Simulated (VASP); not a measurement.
# Be31C15 (a cell with a defect) in VASP: single point with PBE

Aim: the single point of Be31C15 (a cell with a defect) with PBE.

Program: VASP 6.6.1. These are calculated values, not measurements. Logs are shortened: lines on timing, memory, paths and dates and some standing lists are left out, and cuts for length are marked.

## 1. The cell of the first run

The cell holds a defect, 46 atoms: a = 7.497 Å, b = 7.497 Å, c = 7.497 Å, α = 109.47°, β = 109.47°, γ = 109.47°.

## 2. Single point, PBE

File INCAR:

```
SYSTEM = Be31C15
PREC     = Accurate       ! precision mode
ENCUT    = 520            ! plane-wave cutoff, eV
EDIFF    = 1E-6           ! SCF threshold, eV
ISMEAR   = -1             ! smearing method
SIGMA    = 0.01           ! smearing width, eV
LREAL    = Auto         
LASPH    = .True.         ! aspherical terms in the spheres
NELM     = 100            ! most SCF steps
ALGO     = Normal         ! electronic algorithm
ISIF     = 2              ! what is computed and relaxed
LWAVE    = .False.        ! write WAVECAR
LCHARG   = .True.         ! write CHGCAR
GGA      = PE             ! functional
LELF     = .True.         ! ELF
LVHAR    = .True.       
NBANDS   = 90             ! bands
NELECT   = 124.0
```

File KPOINTS:

```
regular mesh
0
Gamma
  1 1 1
  0 0 0
```

File POSCAR:

```
Be31C15
1.0
   -4.3283941100      4.3283941100      4.3283941100
    4.3283941100     -4.3283941100      4.3283941100
    4.3283941100      4.3283941100     -4.3283941100
Be C
31 15
Direct
   -0.0060861791     -0.0060153650      0.2411647401
   -0.0016503839      0.2484503419      0.0000256899
    0.0027797480      0.4993869978      0.7533584504
    0.0036941346      0.7607583752      0.5052739292
    0.2494842193      0.2485106733      0.7489027645
    0.2490092976      0.5048624476      0.5035185047
    0.2463658370      0.7472797534      0.2478765414
    0.4905852834     -0.0061384640      0.7443991560
    0.5033834690      0.2502956257      0.5072159538
    0.4919093908      0.5001660013      0.2423866054
    0.4972545030      0.7471998287     -0.0032301058
    0.7561008248     -0.0022380999      0.5066257846
    0.7567731549      0.2503310608      0.2538987564
    0.7531500133      0.5050402577     -0.0004649255
    0.7548139408      0.7607309578      0.7542355230
    0.0686982662      0.0402143293      0.8192068766
   -0.0092139542      0.2480301419      0.5021210859
    0.0013862043      0.5078403074      0.2572466286
    0.0176638766      0.7698341598      0.0022238183
    0.2472709502     -0.0052014095      0.4933018680
    0.2354657052      0.2378007816      0.2329801136
    0.2462750491      0.4904058074     -0.0031082078
    0.2515001060      0.7695261109      0.7678210231
    0.4945036031     -0.0145187438      0.2449840731
    0.4825433310      0.2378445816     -0.0141471961
    0.5067951525      0.5078165245      0.7519241127
    0.4927004250      0.7436219633      0.4976460943
    0.7427631213     -0.0053118375     -0.0022335779
    0.7515921010      0.2480663667      0.7413543597
    0.7598957069      0.5112475437      0.5104185094
    0.7471462623      0.7436471006      0.2431662952
   -0.0110744647      0.0004352424      0.0026919021
   -0.0006014400      0.2461578728      0.7499159010
   -0.0075420069      0.4948142049      0.4985831170
   -0.0019890528      0.7505936674      0.2459897972
    0.2522009991      0.0004279447      0.7394403917
    0.2534830517      0.2493638201      0.4913209182
    0.2474472503      0.4917128048      0.2471527698
    0.2517500293      0.7408970372      0.0022549842
    0.5021466382      0.0022613682      0.4953830380
    0.4966958482      0.4917846667     -0.0020589556
    0.4955123424      0.7505381479      0.7484408095
    0.7448651983      0.0022959106      0.2526114136
    0.7408769485      0.2494355815      0.0040701655
    0.7480431880      0.4947310925      0.7428626564
    0.7336122194      0.7307885491      0.4840624839
```

Potentials or basis: VASP PAW PBE potentials, release 64 (Be, C).

Command:

```bash
cat potpaw_PBE.64/Be/POTCAR potpaw_PBE.64/C/POTCAR > POTCAR
mpirun -np 1 vasp_gam > vasp.out
```

OUTCAR:

```text
SYSTEM = Be31C15
   PREC = Accurate
   ENCUT = 520
   EDIFF = 1E-6
   ISMEAR = -1
   LREAL = Auto
   LASPH = .True.
   NELM = 100
   ISIF = 2
   GGA = PE
   NELECT = 124.0

 ion  position               nearest neighbor table
   1  0.994  0.994  0.241-  32 1.79  35 1.85  37 1.91  43 1.92  19 2.11  21 2.14  28 2.14  31 2.16
                            20 2.18  17 2.24
   2  0.998  0.248  0.000-  32 1.84  38 1.85  33 1.87  44 1.94  16 2.04  21 2.08  22 2.13  29 2.19
                            28 2.19  18 2.22
   3  0.003  0.499  0.753-  39 1.85  45 1.87  34 1.87  33 1.88  29 2.12  17 2.12  22 2.15  30 2.16
                            23 2.19  19 2.19
   4  0.004  0.761  0.505-  36 1.81  35 1.91  46 1.91  34 1.95  20 2.12  30 2.16  18 2.16  23 2.17
                            31 2.17  16 2.33
   5  0.249  0.249  0.749-  36 1.84  41 1.85  33 1.87  37 1.94  16 2.04  25 2.08  22 2.13  17 2.19
                            20 2.19  26 2.22
   6  0.249  0.505  0.504-  42 1.84  34 1.89  38 1.89  37 1.90  27 2.11  18 2.15  26 2.18  17 2.22
                            21 2.27  23 2.28
   7  0.246  0.747  0.248-  39 1.84  35 1.87  40 1.90  38 1.92  24 2.12  20 2.13  18 2.14  19 2.16
                            27 2.16  22 2.20
   8  0.491  0.994  0.744-  36 1.79  42 1.85  44 1.91  40 1.92  23 2.11  25 2.14  20 2.14  27 2.16
                            28 2.18  29 2.24
   9  0.503  0.250  0.507-  45 1.81  40 1.83  37 1.83  29 2.10  20 2.16  26 2.16  30 2.23  24 2.24
                            21 2.29
  10  0.492  0.500  0.242-  46 1.79  38 1.83  41 1.83  22 2.08  27 2.16  31 2.16  21 2.21  25 2.21
                            30 2.27
  11  0.497  0.747  0.997-  39 1.84  42 1.87  43 1.90  41 1.92  24 2.12  28 2.13  26 2.14  23 2.16
                            31 2.16  22 2.20
[... 60 lines left out ...]
  44  0.741  0.249  0.004-  13 1.83  25 1.87  28 1.90  14 1.90   8 1.91  18 1.93   2 1.94  29 1.99

  45  0.748  0.495  0.743-   9 1.81  30 1.82  29 1.85  26 1.87   3 1.87  14 1.89  15 1.95  19 2.01

  46  0.734  0.731  0.484-  10 1.79  30 1.79  31 1.87  27 1.87  12 1.90   4 1.91  15 1.91

  LATTYP: Found a body centered cubic cell.
 ALAT       =     8.6567882200

  Lattice vectors:

 A1 = (  -4.3283941100,   4.3283941100,   4.3283941100)
 A2 = (   4.3283941100,  -4.3283941100,   4.3283941100)
 A3 = (   4.3283941100,   4.3283941100,  -4.3283941100)

Analysis of symmetry for initial positions (statically):
=====================================================================
 Subroutine PRICEL returns:
 Original cell was already a primitive cell.

 Routine SETGRP: Setting up the symmetry group for a
 body centered cubic supercell.

 Subroutine GETGRP returns: Found  1 space group operations
 (whereof  1 operations were pure point group operations)
 out of a pool of 48 trial point group operations.

The static configuration has the point symmetry C_1 .

Analysis of symmetry for dynamics (positions and initial velocities):
=====================================================================
 Subroutine PRICEL returns:
 Original cell was already a primitive cell.

 Routine SETGRP: Setting up the symmetry group for a
 body centered cubic supercell.

 Subroutine GETGRP returns: Found  1 space group operations
 (whereof  1 operations were pure point group operations)
 out of a pool of 48 trial point group operations.

The dynamic configuration has the point symmetry C_1 .

 Subroutine INISYM returns: Found  1 space group operations
 (whereof  1 operations are pure point group operations),
 and found     1 'primitive' translations

----------------------------------------------------------------------------------------

                                     Primitive cell

  volume of cell :     324.3698

  direct lattice vectors                    reciprocal lattice vectors
    -4.328394110  4.328394110  4.328394110     0.000000000  0.115516283  0.115516283
     4.328394110 -4.328394110  4.328394110     0.115516283  0.000000000  0.115516283
     4.328394110  4.328394110 -4.328394110     0.115516283  0.115516283  0.000000000

  length of vectors
     7.496998514  7.496998514  7.496998514     0.163364694  0.163364694  0.163364694

  position of ions in fractional coordinates (direct lattice)
     0.993913821  0.993984635  0.241164740
     0.998349616  0.248450342  0.000025690
     0.002779748  0.499386998  0.753358450
     0.003694135  0.760758375  0.505273929
     0.249484219  0.248510673  0.748902765
     0.249009298  0.504862448  0.503518505
[... 38 lines left out ...]
     0.748043188  0.494731092  0.742862656
     0.733612219  0.730788549  0.484062484

  ion indices of the primitive-cell ions
   primitive index   ion index
                 1           1
                 2           2
                 3           3
                 4           4
                 5           5
                 6           6
[... 38 lines left out ...]
                45          45
                46          46

----------------------------------------------------------------------------------------

 KPOINTS: regular mesh

Automatic generation of k-mesh.
 Grid dimensions read from file:
 generate k-points for:    1    1    1

 Generating k-lattice:

  Cartesian coordinates                     Fractional coordinates (reciprocal lattice)
     0.000000000  0.115516283  0.115516283     1.000000000  0.000000000  0.000000000
     0.115516283  0.000000000  0.115516283     0.000000000  1.000000000  0.000000000
     0.115516283  0.115516283  0.000000000     0.000000000  0.000000000  1.000000000

  Length of vectors
     0.163364694  0.163364694  0.163364694

  Shift w.r.t. Gamma in fractional coordinates (k-lattice)
     0.000000000  0.000000000  0.000000000

 Subroutine IBZKPT returns following result:
 ===========================================

 Found      1 irreducible k-points:

 Following reciprocal coordinates:
            Coordinates               Weight
  0.000000  0.000000  0.000000      1.000000
   k-points           NKPTS =      1   k-points in BZ     NKDIM =      1   number of bands    NBANDS=     90
   number of dos      NEDOS =    301   number of ions     NIONS =     46
   total plane-waves  NPLWV = 175616
   dimension x,y,z NGX =    56 NGY =   56 NGZ =   56
   dimension x,y,z NGXF=   112 NGYF=  112 NGZF=  112
   ions per type =              31  15
   NGX,Y,Z   is equivalent  to a cutoff of  12.42, 12.42, 12.42 a.u.
   NGXF,Y,Z  is equivalent  to a cutoff of  24.84, 24.84, 24.84 a.u.
 SYSTEM =  Be31C15
   PREC   = accura    normal or accurate (medium, high low for compatibility)
   ISTART =      0    job   : 0-new  1-cont  2-samecut
   ICHARG =      2    charge: 1-file 2-atom 10-const
   ISPIN  =      1    spin polarized calculation?
   LNONCOLLINEAR =      F non collinear calculations
   LSORBIT =      F    spin-orbit coupling
   LASPH  =      T    aspherical Exc in radial PAW
   ENCUT  =  520.0 eV  38.22 Ry    6.18 a.u.  13.94 13.94 13.94*2*pi/ulx,y,z
   NELM   =    100;   NELMIN=  2; NELMDL= -5     # of ELM steps
   EDIFF  = 0.1E-05   stopping-criterion for ELM
   LREAL  =      T    real-space projection
   EDIFFG = 0.1E-04   stopping-criterion for IOM
   NSW    =      0    number of steps for IOM
   IBRION =     -1    ionic relax: 0-MD 1-quasi-New 2-CG
   NFREE  =      0    steps in history (QN), initial steepest desc. (CG)
   ISIF   =      2    stress and relaxation
   ISYM   =      2    0-nonsym 1-usesym 2-fastsym
   POTIM  = 0.5000    time-step for ionic-motion
   TEBEG  =    0.0;   TEEND  =   0.0 temperature during run
   PSTRESS=    0.0 pullay stress
   NELECT =     124.0000    total number of electrons
   NUPDOWN=      -1.0000    fix difference up-down
   EMIN   =  10.00;   EMAX   =-10.00  energy-range for DOS
   EFERMI =   0.00;   METHOD = LEGACY
   ISMEAR =    -1;   SIGMA  =   0.01  broadening in eV -4-tet -1-fermi 0-gaus
   EFERMI_NEDOS =   21; number of points for ismear=-14 and -15
   IALGO  =     38    algorithm
   IMIX   =      4    mixing-type and parameters
     AMIX     =   0.40;   BMIX     =  1.00
     AMIX_MAG =   1.60;   BMIX_MAG =  1.00
  volume/ion in A,a.u.               =       7.05        47.59
  Fermi-wavevector in a.u.,A,eV,Ry     =   1.188143  2.245264 19.207114  1.411683
  Thomas-Fermi vector in A             =   2.324279
   LORBIT       =      0    0 simple, 1 ext, 2 COOP (PROOUT), +10 PAW based schemes
   GGA     = PE    functional components
   LHFCALC =     F    Hartree Fock is set to
   AEXX    =    0.0000 exact exchange contribution
   IVDW    =     0    specifies the selected vdW correction
   LEPSILON=     F    determine dielectric tensor
   LRPA    =     F    only Hartree local field effects (RPA)
 non-spin polarized calculation
  energy-cutoff  :      520.00
  volume of cell :      324.37
 maximum number of plane-waves:      4343
 NGX is ok and might be reduce to    54
   NGX = 27   NGY = 27   NGZ = 27

 number of electron     124.0000000 magnetization

 Free energy of the ion-electron system (eV)
  ---------------------------------------------------
  ext. energy  EPLUGINS =         0.00000000
  ---------------------------------------------------
  free energy    TOTEN  =      -244.70118608 eV

  energy without entropy =     -244.70118608  energy(sigma->0) =     -244.70118608

 E-fermi :   8.5406     XC(G=0): -11.3173

 val. band max:        8.3444610201   @ k =   0.0000   0.0000   0.0000
 cond. band min:       8.7367941218   @ k =   0.0000   0.0000   0.0000
 fundamental gap:      0.3923331016
 Fermi energy:         8.5405645278

 k-point     1 :       0.0000    0.0000    0.0000
  band No.  band energies     occupation
      1      -7.6476      2.00000
      2      -5.5040      2.00000
      3      -5.4853      2.00000
      4      -5.4628      2.00000
      5      -5.4393      2.00000
      6      -5.4375      2.00000
[... 66 lines left out ...]
     73      12.3934      0.00000
     74      12.4547      0.00000
 [bands above 74 left out]

------------------------ aborting loop because EDIFF is reached ----------------------------------------

  FORCE on cell =-STRESS in cart. coord.  units (eV):
  Direction    XX          YY          ZZ          XY          YZ          ZX
  --------------------------------------------------------------------------------------
  -------------------------------------------------------------------------------------
  Total       21.2264811     15.0618533     21.2130419      0.3692310      0.3619303      0.5394111
  in kB      104.8451156     74.3958332    104.7787344      1.8237629      1.7877022      2.6643429
  external PRESSURE =      94.6732277 kB  Pullay stress =       0.0000000 kB

 VOLUME and BASIS-vectors are now :
 -----------------------------------------------------------------------------
  energy-cutoff  :      520.00
  volume of cell :      324.37
      direct lattice vectors                 reciprocal lattice vectors
    -4.328394110  4.328394110  4.328394110     0.000000000  0.115516283  0.115516283
     4.328394110 -4.328394110  4.328394110     0.115516283  0.000000000  0.115516283
     4.328394110  4.328394110 -4.328394110     0.115516283  0.115516283  0.000000000

 POSITION                                       TOTAL-FORCE (eV/Angst)
 -----------------------------------------------------------------------------------
      1.04416      1.04355      7.56055         0.000980      0.011732     -0.008268
     -3.24575      3.24597      5.39653         0.001515     -0.013007      0.004843
      5.41034      1.11132     -1.08726        -0.012533      0.003483     -0.008203
      5.46390     -1.08985      1.12183        -0.005258     -0.001468      0.005670
      3.23733      3.24576     -1.08603         0.004240     -0.011074      0.002288
      3.28686      1.07199      1.08363         0.008835      0.006549      0.002841
[... 38 lines left out ...]
      2.11897      4.31184      2.16381         0.004860      0.003327      0.010959
      2.08299      2.10744      4.24329         0.014709      0.001661      0.012161
 -----------------------------------------------------------------------------------
    total drift:                                0.000033      0.009328      0.010963

  FREE ENERGIE OF THE ION-ELECTRON SYSTEM (eV)
  ---------------------------------------------------
  free  energy   TOTEN  =      -244.7011860828 eV

  energy  without entropy=     -244.7011860803  energy(sigma->0) =     -244.70118608
```

It took 59 s on 1 thread of Intel Xeon Platinum 8488C (Sapphire Rapids), shared host; peak memory 0.39 GiB.

Results:

- Free energy: -244.7012 eV
- Largest force: 0.030 eV/Å

Forces in eV/Å, atoms in the order of the input:
```
Be   0.001  0.012 -0.008
Be   0.002 -0.013  0.005
Be  -0.013  0.003 -0.008
Be  -0.005 -0.001  0.006
Be   0.004 -0.011  0.002
Be   0.009  0.007  0.003
Be   0.009 -0.006 -0.004
Be  -0.009  0.011  0.006
Be  -0.015 -0.015  0.007
Be  -0.019  0.007 -0.016
Be  -0.003 -0.006  0.009
Be   0.004  0.020  0.004
Be   0.009 -0.015 -0.014
Be   0.002  0.006  0.005
Be   0.005 -0.003 -0.005
Be  -0.005  0.008 -0.004
Be   0.003  0.015 -0.001
Be  -0.001 -0.005  0.006
Be   0.000  0.001 -0.007
Be  -0.005 -0.004 -0.008
Be  -0.016  0.016  0.013
Be  -0.010 -0.011 -0.002
Be  -0.002  0.005  0.000
Be   0.011 -0.018  0.008
Be   0.017  0.018 -0.017
Be   0.006 -0.009 -0.003
Be   0.014  0.006 -0.004
Be  -0.007 -0.007 -0.001
Be  -0.005  0.016  0.000
Be  -0.013 -0.005 -0.010
Be  -0.004  0.005  0.014
C   -0.001 -0.010 -0.002
C    0.003 -0.004  0.000
C    0.007  0.002 -0.002
C    0.005  0.005 -0.005
C   -0.002 -0.013  0.001
C    0.010  0.002 -0.009
C    0.005 -0.013  0.003
C    0.011 -0.004  0.010
C    0.001  0.005 -0.002
C   -0.002 -0.014  0.001
C   -0.002  0.004  0.002
C   -0.005  0.011 -0.005
C   -0.012 -0.004  0.008
C    0.005  0.003  0.011
C    0.015  0.002  0.012
```

Levels at points of the mesh, in eV from the Fermi level:
```csv
k point,band 59,band 60,band 61,band 62,band 63,band 64,band 65,band 66
"(0.00, 0.00, 0.00)",-1.94,-1.88,-1.74,-0.20,0.20,0.53,1.15,1.44
```

Caveat: the k points lie up to 1.03 Å⁻¹ apart, far too coarse for converged energies, pressures or gaps; the cell carries a net charge on a neutralising background, which shifts energy and pressure; the cell is charged against a uniform background, so pressure and absolute levels hang on convention.
